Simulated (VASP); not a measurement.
A run of VASP 6.6.1:

File INCAR:

```
PREC     = Accurate       # precision mode
ENCUT    = 600            # plane-wave cutoff, eV
EDIFF    = 1E-7           # SCF threshold, eV
ISMEAR   = 1              # smearing method
SIGMA    = 0.1            # smearing width, eV
LREAL    = F              # projectors in reciprocal space
LASPH    = T              # aspherical terms in the spheres
NELM     = 80             # most SCF steps
ALGO     = Normal         # electronic algorithm
ISIF     = 3              # what is computed and relaxed
LWAVE    = F              # write WAVECAR
LCHARG   = F              # write CHGCAR
GGA      = PE             # functional
IBRION   = 2              # ionic algorithm
NSW      = 90             # ionic steps
EDIFFG   = -0.005         # ionic threshold
KPAR     = 4
```

KPOINTS

```
regular mesh
0
Gamma
  8 6 8
```

The input POSCAR:

```
Mo2C                                    
1.0
    4.7476456414      0.0000000000      0.0000000000
    0.0000000000      6.0599485542      0.0000000000
    0.0000000000      0.0000000000      5.2231657940
  Mo              C             
     8     4
Direct
     0.2462155106213819    0.1224352119321154    0.0796043298429671
     0.2537844893786182    0.3775647880678847    0.5796043298429671
     0.7462155106213819    0.3775647880678847    0.9203956701570329
     0.7537844893786181    0.1224352119321154    0.4203956701570329
     0.7537844893786181    0.8775647880678846    0.9203956701570329
     0.7462155106213819    0.6224352119321154    0.4203956701570329
     0.2537844893786182    0.6224352119321154    0.0796043298429671
     0.2462155106213819    0.8775647880678846    0.5796043298429671
     0.0000000000000000    0.3770740184691558    0.2500000000000000
     0.5000000000000000    0.1229259815308441    0.7500000000000000
     0.0000000000000000    0.6229259815308442    0.7500000000000000
     0.5000000000000000    0.8770740184691558    0.2500000000000000
```

Potentials or basis: VASP PAW PBE potentials, release 64 (Mo_sv, C).

Launch:

```sh
$ cat potpaw_PBE.64/Mo_sv/POTCAR potpaw_PBE.64/C/POTCAR > POTCAR
$ mpirun -np 4 vasp_std > vasp.out
```

Hardware: 4 MPI ranks on Intel(R) Xeon(R) 6975P-C (Granite Rapids), on a shared host.

Estimate the wall time of this run.

Wall time 4.3 min on 4 MPI ranks on Intel(R) Xeon(R) 6975P-C (Granite Rapids) (shared host), peak memory 0.92 GiB a rank. Counts: scf iterations 16, k points 100, ion steps 1.
